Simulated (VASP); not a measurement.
# CdF2 (Fm-3m) in VASP: further runs

The runs below take CdF2 through single point, with LDA.

Program: VASP 6.6.1. These are calculated values, not measurements. Logs are shortened: lines on timing, memory, paths and dates and some standing lists are left out, and cuts for length are marked.

### 1 Starting point

The structure is cubic, space group Fm-3m (No. 225). Conventional cell: a = 5.307 Å, b = 5.307 Å, c = 5.307 Å, α = 90.00°, β = 90.00°, γ = 90.00°. Cd (site symmetry m-3m) is surrounded by 8 F at 2.30 Å. F (site symmetry -43m) is surrounded by 4 Cd at 2.30 Å.

### 2 Single point, LDA

File INCAR:

```
SYSTEM = CdF2
  ALGO = Normal
  EDIFF = 1E-6
  ENCUT = 520
  GGA = CA
  ISIF = 2
  ISMEAR = 0
  LASPH = .TRUE.
  LCHARG = .TRUE.
  LELF = .TRUE.
  LREAL = .FALSE.
  LVHAR = .TRUE.
  LWAVE = .FALSE.
  NBANDS = 20
  NELM = 100
  PREC = Accurate
  SIGMA = 0.01
```

File KPOINTS:

```
k-points
0
G
  6 6 6
  0 0 0
```

File POSCAR:

```
CdF2
1.0
    0.0000000000      2.6537491970      2.6537491970
    2.6537491970      0.0000000000      2.6537491970
    2.6537491970      2.6537491970      0.0000000000
Cd F
1 2
Direct
    0.0000000000      0.0000000000      0.0000000000
    0.2500000000      0.2500000000      0.2500000000
    0.7500000000      0.7500000000      0.7500000000
```

Potentials or basis: VASP PAW LDA potentials, release 64 (Cd, F).

Command:

```bash
$ cat potpaw_LDA.64/Cd/POTCAR potpaw_LDA.64/F/POTCAR > POTCAR
$ mpirun -np 1 vasp_std > vasp.out
```

OUTCAR:

```text
SYSTEM = CdF2
   EDIFF = 1E-6
   ENCUT = 520
   GGA = CA
   ISIF = 2
   ISMEAR = 0
   LASPH = .TRUE.
   LREAL = .FALSE.
   NELM = 100
   PREC = Accurate

 ion  position               nearest neighbor table
   1  0.000  0.000  0.000-   3 2.30   3 2.30   3 2.30   2 2.30   3 2.30   2 2.30   2 2.30   2 2.30

   2  0.250  0.250  0.250-   1 2.30   1 2.30   1 2.30   1 2.30
   3  0.750  0.750  0.750-   1 2.30   1 2.30   1 2.30   1 2.30

  LATTYP: Found a face centered cubic cell.
 ALAT       =     5.3074983940

  Lattice vectors:

 A1 = (   0.0000000000,   2.6537491970,   2.6537491970)
 A2 = (   2.6537491970,   0.0000000000,   2.6537491970)
 A3 = (   2.6537491970,   2.6537491970,   0.0000000000)

Analysis of symmetry for initial positions (statically):
=====================================================================
 Subroutine PRICEL returns:
 Original cell was already a primitive cell.

 Routine SETGRP: Setting up the symmetry group for a
 face centered cubic supercell.

 Subroutine GETGRP returns: Found 48 space group operations
 (whereof 48 operations were pure point group operations)
 out of a pool of 48 trial point group operations.

The static configuration has the point symmetry O_h .

Analysis of symmetry for dynamics (positions and initial velocities):
=====================================================================
 Subroutine PRICEL returns:
 Original cell was already a primitive cell.

 Routine SETGRP: Setting up the symmetry group for a
 face centered cubic supercell.

 Subroutine GETGRP returns: Found 48 space group operations
 (whereof 48 operations were pure point group operations)
 out of a pool of 48 trial point group operations.

The dynamic configuration has the point symmetry O_h .

 Subroutine INISYM returns: Found 48 space group operations
 (whereof 48 operations are pure point group operations),
 and found     1 'primitive' translations

----------------------------------------------------------------------------------------

                                     Primitive cell

  volume of cell :      37.3774

  direct lattice vectors                    reciprocal lattice vectors
     0.000000000  2.653749197  2.653749197    -0.188412681  0.188412681  0.188412681
     2.653749197  0.000000000  2.653749197     0.188412681 -0.188412681  0.188412681
     2.653749197  2.653749197  0.000000000     0.188412681  0.188412681 -0.188412681

  length of vectors
     3.752968106  3.752968106  3.752968106     0.326340336  0.326340336  0.326340336

  position of ions in fractional coordinates (direct lattice)
     0.000000000  0.000000000  0.000000000
     0.250000000  0.250000000  0.250000000
     0.750000000  0.750000000  0.750000000

  ion indices of the primitive-cell ions
   primitive index   ion index
                 1           1
                 2           2
                 3           3

----------------------------------------------------------------------------------------

 KPOINTS: k-points

Automatic generation of k-mesh.
 Grid dimensions read from file:
 generate k-points for:    6    6    6

 Generating k-lattice:

  Cartesian coordinates                     Fractional coordinates (reciprocal lattice)
    -0.031402113  0.031402113  0.031402113     0.166666667  0.000000000  0.000000000
     0.031402113 -0.031402113  0.031402113     0.000000000  0.166666667  0.000000000
     0.031402113  0.031402113 -0.031402113     0.000000000  0.000000000  0.166666667

  Length of vectors
     0.054390056  0.054390056  0.054390056

  Shift w.r.t. Gamma in fractional coordinates (k-lattice)
     0.000000000  0.000000000  0.000000000

 Subroutine IBZKPT returns following result:
 ===========================================

 Found     16 irreducible k-points:

 Following reciprocal coordinates:
            Coordinates               Weight
  0.000000  0.000000  0.000000      1.000000
  0.166667  0.000000  0.000000      8.000000
  0.333333  0.000000  0.000000      8.000000
  0.500000  0.000000  0.000000      4.000000
  0.166667  0.166667  0.000000      6.000000
  0.333333  0.166667  0.000000     24.000000
[... 8 lines left out ...]
 -0.333333  0.333333  0.166667     24.000000
 -0.333333  0.500000  0.166667     12.000000
   k-points           NKPTS =     16   k-points in BZ     NKDIM =     16   number of bands    NBANDS=     20
   number of dos      NEDOS =    301   number of ions     NIONS =      3
   total plane-waves  NPLWV =  21952
   dimension x,y,z NGX =    28 NGY =   28 NGZ =   28
   dimension x,y,z NGXF=    56 NGYF=   56 NGZF=   56
   ions per type =               1   2
   NGX,Y,Z   is equivalent  to a cutoff of  12.40, 12.40, 12.40 a.u.
   NGXF,Y,Z  is equivalent  to a cutoff of  24.81, 24.81, 24.81 a.u.
 SYSTEM =  CdF2
   PREC   = accura    normal or accurate (medium, high low for compatibility)
   ISTART =      0    job   : 0-new  1-cont  2-samecut
   ICHARG =      2    charge: 1-file 2-atom 10-const
   ISPIN  =      1    spin polarized calculation?
   LNONCOLLINEAR =      F non collinear calculations
   LSORBIT =      F    spin-orbit coupling
   LASPH  =      T    aspherical Exc in radial PAW
   ENCUT  =  520.0 eV  38.22 Ry    6.18 a.u.   6.98  6.98  6.98*2*pi/ulx,y,z
   NELM   =    100;   NELMIN=  2; NELMDL= -5     # of ELM steps
   EDIFF  = 0.1E-05   stopping-criterion for ELM
   LREAL  =      F    real-space projection
   EDIFFG = 0.1E-04   stopping-criterion for IOM
   NSW    =      0    number of steps for IOM
   IBRION =     -1    ionic relax: 0-MD 1-quasi-New 2-CG
   NFREE  =      0    steps in history (QN), initial steepest desc. (CG)
   ISIF   =      2    stress and relaxation
   ISYM   =      2    0-nonsym 1-usesym 2-fastsym
   POTIM  = 0.5000    time-step for ionic-motion
   TEBEG  =    0.0;   TEEND  =   0.0 temperature during run
   PSTRESS=    0.0 pullay stress
   NELECT =      26.0000    total number of electrons
   NUPDOWN=      -1.0000    fix difference up-down
   EMIN   =  10.00;   EMAX   =-10.00  energy-range for DOS
   EFERMI =   0.00;   METHOD = LEGACY
   ISMEAR =     0;   SIGMA  =   0.01  broadening in eV -4-tet -1-fermi 0-gaus
   EFERMI_NEDOS =   21; number of points for ismear=-14 and -15
   IALGO  =     38    algorithm
   IMIX   =      4    mixing-type and parameters
     AMIX     =   0.40;   BMIX     =  1.00
     AMIX_MAG =   1.60;   BMIX_MAG =  1.00
  volume/ion in A,a.u.               =      12.46        84.08
  Fermi-wavevector in a.u.,A,eV,Ry     =   1.450539  2.741121 28.627520  2.104063
  Thomas-Fermi vector in A             =   2.568139
   LORBIT       =      0    0 simple, 1 ext, 2 COOP (PROOUT), +10 PAW based schemes
   GGA     = CA    functional components
   LHFCALC =     F    Hartree Fock is set to
   AEXX    =    0.0000 exact exchange contribution
   IVDW    =     0    specifies the selected vdW correction
   LEPSILON=     F    determine dielectric tensor
   LRPA    =     F    only Hartree local field effects (RPA)
 non-spin polarized calculation
 Gauss-broadening in eV      SIGMA  =   0.01
  energy-cutoff  :      520.00
  volume of cell :       37.38
 maximum number of plane-waves:      1018
   NGX = 13   NGY = 13   NGZ = 13

 number of electron      26.0000019 magnetization

 Free energy of the ion-electron system (eV)
  ---------------------------------------------------
  ext. energy  EPLUGINS =         0.00000000
  ---------------------------------------------------
  free energy    TOTEN  =       -12.73589485 eV

  energy without entropy =      -12.73589485  energy(sigma->0) =      -12.73589485

 E-fermi :  -1.1777     XC(G=0): -11.3732

 val. band max:       -1.3180006772   @ k =  -0.3333   0.5000   0.1667
 cond. band min:       1.6584469329   @ k =   0.0000   0.0000   0.0000
 fundamental gap:      2.9764476101
 Fermi energy:        -1.1776654028

 k-point     1 :       0.0000    0.0000    0.0000
  band No.  band energies     occupation
      1     -22.0171      2.00000
      2     -20.6931      2.00000
      3      -7.1125      2.00000
      4      -7.1125      2.00000
      5      -7.1125      2.00000
      6      -5.6203      2.00000
[... 12 lines left out ...]
     19      18.5571      0.00000
     20      18.5571      0.00000

 k-point     2 :       0.1667    0.0000    0.0000
  band No.  band energies     occupation
      1     -21.9135      2.00000
      2     -20.7883      2.00000
      3      -6.9967      2.00000
      4      -6.9967      2.00000
      5      -6.7788      2.00000
      6      -5.6586      2.00000
[... 12 lines left out ...]
     19      17.9347      0.00000
     20      17.9347      0.00000

 k-point     3 :       0.3333    0.0000    0.0000
  band No.  band energies     occupation
      1     -21.6531      2.00000
      2     -21.0236      2.00000
      3      -6.7855      2.00000
      4      -6.7855      2.00000
      5      -5.9523      2.00000
      6      -5.6384      2.00000
[... 12 lines left out ...]
     19      17.1305      0.00000
     20      18.0244      0.00000

 k-point     4 :       0.5000    0.0000    0.0000
  band No.  band energies     occupation
      1     -21.3788      2.00000
      2     -21.2816      2.00000
      3      -6.7078      2.00000
      4      -6.7078      2.00000
      5      -5.5387      2.00000
      6      -5.5387      2.00000
[... 12 lines left out ...]
     19      16.8114      0.00000
     20      17.4259      0.00000

 k-point     5 :       0.1667    0.1667    0.0000
  band No.  band energies     occupation
      1     -21.8830      2.00000
      2     -20.8129      2.00000
      3      -6.9406      2.00000
      4      -6.9406      2.00000
      5      -6.6840      2.00000
      6      -5.8286      2.00000
[... 12 lines left out ...]
     19      18.8006      0.00000
     20      19.2444      0.00000
[... 169 lines left out ...]
      6      -5.4799      2.00000
[... 12 lines left out ...]
     19      18.3284      0.00000
     20      19.9565      0.00000

 k-point    14 :       0.5000    0.3333    0.1667
  band No.  band energies     occupation
      1     -21.5101      2.00000
      2     -21.1259      2.00000
      3      -6.6132      2.00000
      4      -6.3970      2.00000
      5      -6.1432      2.00000
      6      -5.6490      2.00000
[... 12 lines left out ...]
     19      18.0100      0.00000
     20      20.2291      0.00000

 k-point    15 :      -0.3333    0.3333    0.1667
  band No.  band energies     occupation
      1     -21.3207      2.00000
      2     -21.2963      2.00000
      3      -6.5634      2.00000
      4      -6.2799      2.00000
      5      -5.9179      2.00000
      6      -5.7461      2.00000
[... 12 lines left out ...]
     19      17.5993      0.00000
     20      20.5196      0.00000

 k-point    16 :      -0.3333    0.5000    0.1667
  band No.  band energies     occupation
      1     -21.3766      2.00000
      2     -21.2239      2.00000
      3      -6.7054      2.00000
      4      -5.9493      2.00000
      5      -5.8877      2.00000
      6      -5.8855      2.00000
[... 12 lines left out ...]
     19      18.9405      0.00000
     20      19.4810      0.00000

------------------------ aborting loop because EDIFF is reached ----------------------------------------

  FORCE on cell =-STRESS in cart. coord.  units (eV):
  Direction    XX          YY          ZZ          XY          YZ          ZX
  --------------------------------------------------------------------------------------
  -------------------------------------------------------------------------------------
  Total        0.1236926      0.1236926      0.1236926      0.0000000      0.0000000     -0.0000000
  in kB        5.3020600      5.3020600      5.3020600      0.0000000      0.0000000     -0.0000000
  external PRESSURE =       5.3020600 kB  Pullay stress =       0.0000000 kB

 VOLUME and BASIS-vectors are now :
 -----------------------------------------------------------------------------
  energy-cutoff  :      520.00
  volume of cell :       37.38
      direct lattice vectors                 reciprocal lattice vectors
     0.000000000  2.653749197  2.653749197    -0.188412681  0.188412681  0.188412681
     2.653749197  0.000000000  2.653749197     0.188412681 -0.188412681  0.188412681
     2.653749197  2.653749197  0.000000000     0.188412681  0.188412681 -0.188412681

 POSITION                                       TOTAL-FORCE (eV/Angst)
 -----------------------------------------------------------------------------------
      0.00000      0.00000      0.00000         0.000000      0.000000     -0.000000
      1.32687      1.32687      1.32687         0.000000      0.000000      0.000000
      3.98062      3.98062      3.98062        -0.000000     -0.000000     -0.000000
 -----------------------------------------------------------------------------------
    total drift:                                0.000000      0.000000      0.000000

  FREE ENERGIE OF THE ION-ELECTRON SYSTEM (eV)
  ---------------------------------------------------
  free  energy   TOTEN  =       -12.7358948484 eV

  energy  without entropy=      -12.7358948484  energy(sigma->0) =      -12.73589485
```

Wall time 13 s (1 thread of AMD EPYC 7R43 (Zen 3), shared host); peak memory 0.11 GiB.

What came out:

```yaml
Free_energy: -12.7359 eV
Pressure: 0.5 GPa
Band_gap_on_the_k_mesh: 2.98 eV, indirect (least direct gap 3.37 eV)
```

### 3 Single point, LDA (strain zz of +0.005)

File INCAR:

```
PREC = Accurate ; ENCUT = 520
EDIFF = 1E-6 ; ISMEAR = 0
SIGMA = 0.01 ; LREAL = False
LASPH = True ; NELM = 80
ALGO = Normal ; ISIF = 2
LWAVE = False ; LCHARG = False
GGA = CA ; NBANDS = 20
```

File KPOINTS:

```
regular mesh
0
Gamma
  6 6 6
```

File POSCAR:

```
CdF2
1.0
    0.0000000000      2.6537491970      2.6670179430
    2.6537491970      0.0000000000      2.6670179430
    2.6537491970      2.6537491970      0.0000000000
Cd F
1 2
Direct
    0.0000000000      0.0000000000      0.0000000000
    0.2500000000      0.2500000000      0.2500000000
    0.7500000000      0.7500000000      0.7500000000
```

Potentials or basis: VASP PAW LDA potentials, release 64 (Cd, F).

Command:

```bash
$ cat potpaw_LDA.64/Cd/POTCAR potpaw_LDA.64/F/POTCAR > POTCAR
$ mpirun -np 1 vasp_std > vasp.out
```

Wall time 20 s (1 thread of AMD EPYC 7R43 (Zen 3), shared host); peak memory 0.11 GiB.

The run converged. Its results:

```yaml
Free_energy: -12.7363 eV
Pressure: -0.1 GPa
Band_gap_on_the_k_mesh: 2.95 eV, indirect (least direct gap 3.35 eV)
```

Stress tensor (GPa, compression positive):
```
 0.07  0.00  0.00
 0.00  0.07  0.00
 0.00  0.00 -0.50
```

Levels at points of the mesh, in eV from the valence-band top:
| k point | band 11 | band 12 | band 13 | band 14 | band 15 | band 16 |
| --- | --- | --- | --- | --- | --- | --- |
| (0.00, 0.00, 0.00) | -0.41 | -0.41 | -0.40 | 2.95 | 12.50 | 12.50 |
| (0.50, 0.00, 0.00) | -2.04 | -0.34 | -0.34 | 7.27 | 8.93 | 14.48 |
| (0.50, 0.50, 0.00) | -0.60 | -0.07 | -0.07 | 8.10 | 9.58 | 11.54 |
| (0.50, 0.00, 0.50) | -0.57 | -0.09 | -0.07 | 8.09 | 9.57 | 11.54 |

A k mesh can miss the band edges.
